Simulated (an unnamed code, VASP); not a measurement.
# Cross-check of BaCuTeS between VASP and the unnamed code

Aim: how closely do two programs agree when they are given the same cell, functional and k mesh? The cell is invented: As first built, before any earlier steps moved the atoms: it takes the BaCuS2 structure with some of its atoms replaced by other elements, volume scaled by an estimate. It may not be a known or stable phase. The cell comes out of the VASP series on this material, whose earlier steps may have relaxed, scaled or displaced it; both programs get it as it stands.

Main program and level: unnamed code; plane waves, with VASP 6.6.1 beside it; single point at PBEsol.

## 1. Set-up

The structure is orthorhombic, space group Imm2 (No. 44). The conventional cell has a = 3.834 Å, b = 4.361 Å, c = 12.132 Å, α = 90.00°, β = 90.00°, γ = 90.00°. Nearest to Ba lie 4 S at 3.19 Å and 2 Cu at 3.36 Å and 5 Te at 3.64 to 3.87 Å and 2 Ba at 3.83 Å. Te has 2 Cu at 2.55 Å and 5 Ba at 3.64 to 3.87 Å nearest. Nearest to Cu lie 2 S at 2.28 Å and 2 Te at 2.55 Å. S has 2 Cu at 2.28 Å and 4 Ba at 3.19 Å nearest. As first built, before any earlier steps moved the atoms: sites of the BaCuS2 structure (space group 119) filled with other elements, volume scaled by an estimate. Farther neighbours and most contacts between anions are not listed.

## 2. VASP: single point, PBEsol

A single point gives forces, pressure and levels at one fixed geometry, so differences don't come from the geometry; what else differs is listed under the comparison.

Lines of VASP's logs that name or quote its potential files are left out.

INCAR

```
SYSTEM = BaCuTeS
PREC = Accurate
ENCUT = 400
EDIFF = 1E-06
NELM = 100
ISMEAR = -5
SIGMA = 0.05
LREAL = .FALSE.
ALGO = Normal
GGA = PS
NBANDS = 30
LORBIT = 11
LWAVE = .FALSE.
LCHARG = .FALSE.
KPAR = 2
NEDOS = 2001
```

POSCAR

```
BaCuTeS
1.0
   -1.9169425143      2.1806162538      6.0661496918
    1.9169425143     -2.1806162538      6.0661496918
    1.9169425143      2.1806162538     -6.0661496918
Ba Te Cu S
1 1 1 1
Direct
    0.9721106841      0.9721106841      0.0000000000
    0.6528365667      0.6528365667      0.0000000000
    0.2617353442      0.7617353442      0.5000000000
    0.3633174050      0.3633174050      0.0000000000
```

KPOINTS

```
Automatic mesh
0
Gamma
10 10 10
0 0 0
```

PAW data sets: Ba_sv, Te, Cu and S (PBE family, release 64).

On the command line:

```bash
$ mpirun -np 2 vasp_std
```

Numbers of over 12 decimals in the logs are rounded to 6 here.

The program printed:

```text
[banner, memory and clock lines left out]
running    2 mpi-ranks, on    1 nodes
 distrk:  each k-point on    1 cores,    2 groups
 distr:  one band on    1 cores,    1 groups

 POSCAR found type information on POSCAR BaTeCuS
 POSCAR found :  4 types and       4 ions
|                                                                             |
|               ----> ADVICE to this user running VASP <----                  |
|                                                                             |
|     You enforced a specific xc type in the INCAR file but a different       |
|     [... a line on the potential file left out ...]
|     I HOPE YOU KNOW WHAT YOU ARE DOING!                                     |
|                                                                             |

 LDA part: xc-table for (Slater+PW92), standard interpolation
 POSCAR, INCAR and KPOINTS ok, starting setup
 FFT: planning ... GRIDC
 FFT: planning ... GRID_SOFT
 FFT: planning ... GRID
 WAVECAR not read
 entering main loop
       N       E                     dE             d eps       ncg     rms          rms(c)
DAV:   1     0.209719554637E+03    0.20972E+03   -0.10928E+04 10260   0.873E+02
DAV:   2    -0.854854785945E+00   -0.21057E+03   -0.18996E+03 11178   0.226E+02
DAV:   3    -0.198991932518E+02   -0.19044E+02   -0.18317E+02 13930   0.757E+01
DAV:   4    -0.207753447225E+02   -0.87615E+00   -0.87128E+00 14422   0.139E+01
DAV:   5    -0.208015752513E+02   -0.26231E-01   -0.26224E-01 13880   0.249E+00    0.170E+01
DAV:   6    -0.253710261569E+02   -0.45695E+01   -0.48405E+01 12634   0.160E+02    0.152E+01
DAV:   7    -0.187926883497E+02    0.65783E+01   -0.15726E+01 13022   0.871E+01    0.646E+00
DAV:   8    -0.183237018830E+02    0.46899E+00   -0.46752E+00 14040   0.521E+01    0.417E+00
DAV:   9    -0.183405710309E+02   -0.16869E-01   -0.19902E+00 13720   0.354E+01    0.263E+00
DAV:  10    -0.182156858910E+02    0.12489E+00   -0.31142E-01 14222   0.158E+01    0.446E-01
DAV:  11    -0.182202269673E+02   -0.45411E-02   -0.58864E-02 14018   0.105E+00    0.491E-01
DAV:  12    -0.182196052569E+02    0.62171E-03   -0.23933E-03 17072   0.108E+00    0.287E-01
DAV:  13    -0.182196812462E+02   -0.75989E-04   -0.88890E-04 16520   0.514E-01    0.159E-01
DAV:  14    -0.182196190124E+02    0.62234E-04   -0.26910E-04 15992   0.409E-01    0.121E-01
DAV:  15    -0.182196282762E+02   -0.92638E-05   -0.59009E-05 16364   0.114E-01    0.881E-02
DAV:  16    -0.182196153787E+02    0.12897E-04   -0.44774E-05 13522   0.176E-01    0.422E-02
DAV:  17    -0.182196144070E+02    0.97174E-06   -0.67065E-06 12330   0.122E-02
   1 F= -.18219614E+02 E0= -.18219614E+02  d E =0.000000E+00
|                                                                             |
|           W    W    AA    RRRRR   N    N  II  N    N   GGGG   !!!           |
|           W    W   A  A   R    R  NN   N  II  NN   N  G    G  !!!           |
|           W    W  A    A  R    R  N N  N  II  N N  N  G       !!!           |
|           W WW W  AAAAAA  RRRRR   N  N N  II  N  N N  G  GGG   !            |
|           WW  WW  A    A  R   R   N   NN  II  N   NN  G    G                |
|           W    W  A    A  R    R  N    N  II  N    N   GGGG   !!!           |
|                                                                             |
|     Tetrahedron method does not include variations of the Fermi             |
|     occupations, so forces and stress will be inaccurate. We suggest        |
|     using a different smearing scheme ISMEAR = 1 or 2 for metals in         |
|     relaxations.                                                            |
|                                                                             |
```

OUTCAR, selected parts (step 2):

```text
ion  position               nearest neighbor table
   1  0.972  0.972  0.000-   4 3.19   4 3.19   4 3.19   4 3.19   3 3.36   3 3.36   2 3.64   2 3.64
                             2 3.64   2 3.64   2 3.87
   2  0.653  0.653  0.000-   3 2.55   3 2.55   1 3.64   1 3.64   1 3.64   1 3.64   1 3.87
   3  0.262  0.762  0.500-   4 2.28   4 2.28   2 2.55   2 2.55   1 3.36   1 3.36
   4  0.363  0.363  0.000-   3 2.28   3 2.28   1 3.19   1 3.19   1 3.19   1 3.19

  LATTYP: Found a body centered orthorhombic cell.
 ALAT       =     3.8338850286
 B/A-ratio  =     1.1375491114
 C/A-ratio  =     3.1644922300

 Subroutine GETGRP returns: Found  4 space group operations
 (whereof  4 operations were pure point group operations)

The static configuration has the point symmetry C_2v.

 Found    171 irreducible k-points:

   k-points           NKPTS =    171   k-points in BZ     NKDIM =    171   number of bands    NBANDS=     30

   dimension x,y,z NGX =    48 NGY =   48 NGZ =   48
   dimension x,y,z NGXF=    96 NGYF=   96 NGZF=   96

   ENCUT  =  400.0 eV  29.40 Ry    5.42 a.u.  10.97 10.97 10.97*2*pi/ulx,y,z

   NELECT =      33.0000    total number of electrons

 k-points in reciprocal lattice and weights: Automatic mesh
   0.00000000  0.00000000  0.00000000       0.001
   0.10000000  0.00000000 -0.00000000       0.004
   0.20000000  0.00000000 -0.00000000       0.004
   0.30000000 -0.00000000  0.00000000       0.004
   0.40000000 -0.00000000  0.00000000       0.004
   0.50000000 -0.00000000  0.00000000       0.002
   0.00000000  0.10000000 -0.00000000       0.004
   0.10000000  0.10000000 -0.00000000       0.008
   0.20000000  0.10000000 -0.00000000       0.008
[...]
-0.40000000 -0.40000000  0.40000000       0.002
   0.50000000  0.50000000  0.50000000       0.001

 average (electrostatic) potential at core
       1 -34.7401       2 -89.1196       3 -66.1377       4 -86.4171

 E-fermi :   4.5925

 k-point     1 :       0.0000    0.0000    0.0000
  band No.  band energies     occupation
    ...
     11       1.9926      2.00000
     12       2.1286      2.00000
     13       2.2995      2.00000
     14       3.5457      2.00000
     15       4.5227      2.00000
     16       5.2797      0.00000
     17       5.4161      0.00000
     18       5.5117      0.00000
     19       7.2940      0.00000
     20       8.7250      0.00000
    ...

 k-point     2 :       0.1000    0.0000   -0.0000
  band No.  band energies     occupation
    ...
     11       1.8905      2.00000
     12       2.1085      2.00000
     13       2.3598      2.00000
     14       3.5978      2.00000
     15       4.1236      2.00000
     16       5.2286      0.00000
     17       5.3113      0.00000
     18       5.7929      0.00000
     19       7.7484      0.00000
     20       8.5707      0.00000
    ...

 k-point     3 :       0.2000    0.0000   -0.0000
  band No.  band energies     occupation
    ...
     11       1.7389      2.00000
     12       2.0616      2.00000
     13       2.3840      2.00000
     14       3.5836      2.00000
     15       3.7157      2.00000
     16       5.0693     -0.10316
     17       5.1372      0.00000
     18       6.2635      0.00000
     19       8.1905      0.00000
     20       8.6906      0.00000
    ...

  Total       -0.4020991     -0.0037677      0.0823919      0.0000000      0.0000000      0.0000000
  in kB       -6.3515860     -0.0595145      1.3014684      0.0000000      0.0000000      0.0000000
  external PRESSURE =      -1.7032107 kB  Pullay stress =       0.0000000 kB

  energy-cutoff  :      400.00
  volume of cell :      101.43
      direct lattice vectors                 reciprocal lattice vectors
    -1.916942514  2.180616254  6.066149692     0.000000000  0.229292980  0.082424606
     1.916942514 -2.180616254  6.066149692     0.260832026  0.000000000  0.082424606
     1.916942514  2.180616254 -6.066149692     0.260832026  0.229292980  0.000000000

 POSITION                                       TOTAL-FORCE (eV/Angst)
 -----------------------------------------------------------------------------------
      0.00000      0.00000     11.79394        -0.000000      0.000000     -0.051607
      0.00000      0.00000      7.92041        -0.000000     -0.000000      0.037033
      1.91694      0.00000      3.17545         0.000000     -0.000000      0.004482
      0.00000      0.00000      4.40788         0.000000     -0.000000      0.010092
 -----------------------------------------------------------------------------------
    total drift:                                0.000000     -0.000000      0.000261

  FREE ENERGIE OF THE ION-ELECTRON SYSTEM (eV)
  ---------------------------------------------------
  free  energy   TOTEN  =       -18.2196144070 eV

  energy  without entropy=      -18.2196144070  energy(sigma->0) =      -18.21961441

 total charge
# of ion       s       p       d       tot
------------------------------------------
    1        2.005   5.586   0.332   7.924
    2        1.365   1.994   0.033   3.391
    3        0.415   0.409   9.189  10.013
    4        1.321   2.366   0.000   3.688
--------------------------------------------------
tot          5.106  10.355   9.554  25.016

[... 3 further parts left out ...]
```

This run has no spin polarisation, although Cu can carry a moment. Its electron count is odd, so without a moment it is a metal by construction. Harder data sets than Ba_sv exist (the GW ones), and pressures, volumes and forces can shift noticeably with them. With tetrahedra the forces and stress of a metal are not exact derivatives of the energy.

[end of part 1 of 2]

[Lines on the potential files, build, host, timing and source positions are cut from VASP's logs without a mark.]

[Logs are printed without paths, hosts, clocks, repeated set-up lines and the standing remarks that a program may print on its own settings, such as how far it seeks lower states.]

[Hosts, paths, dates, database ids (printed as entryN), source tags and the programs' standing remarks are cut or masked in the printed files.]
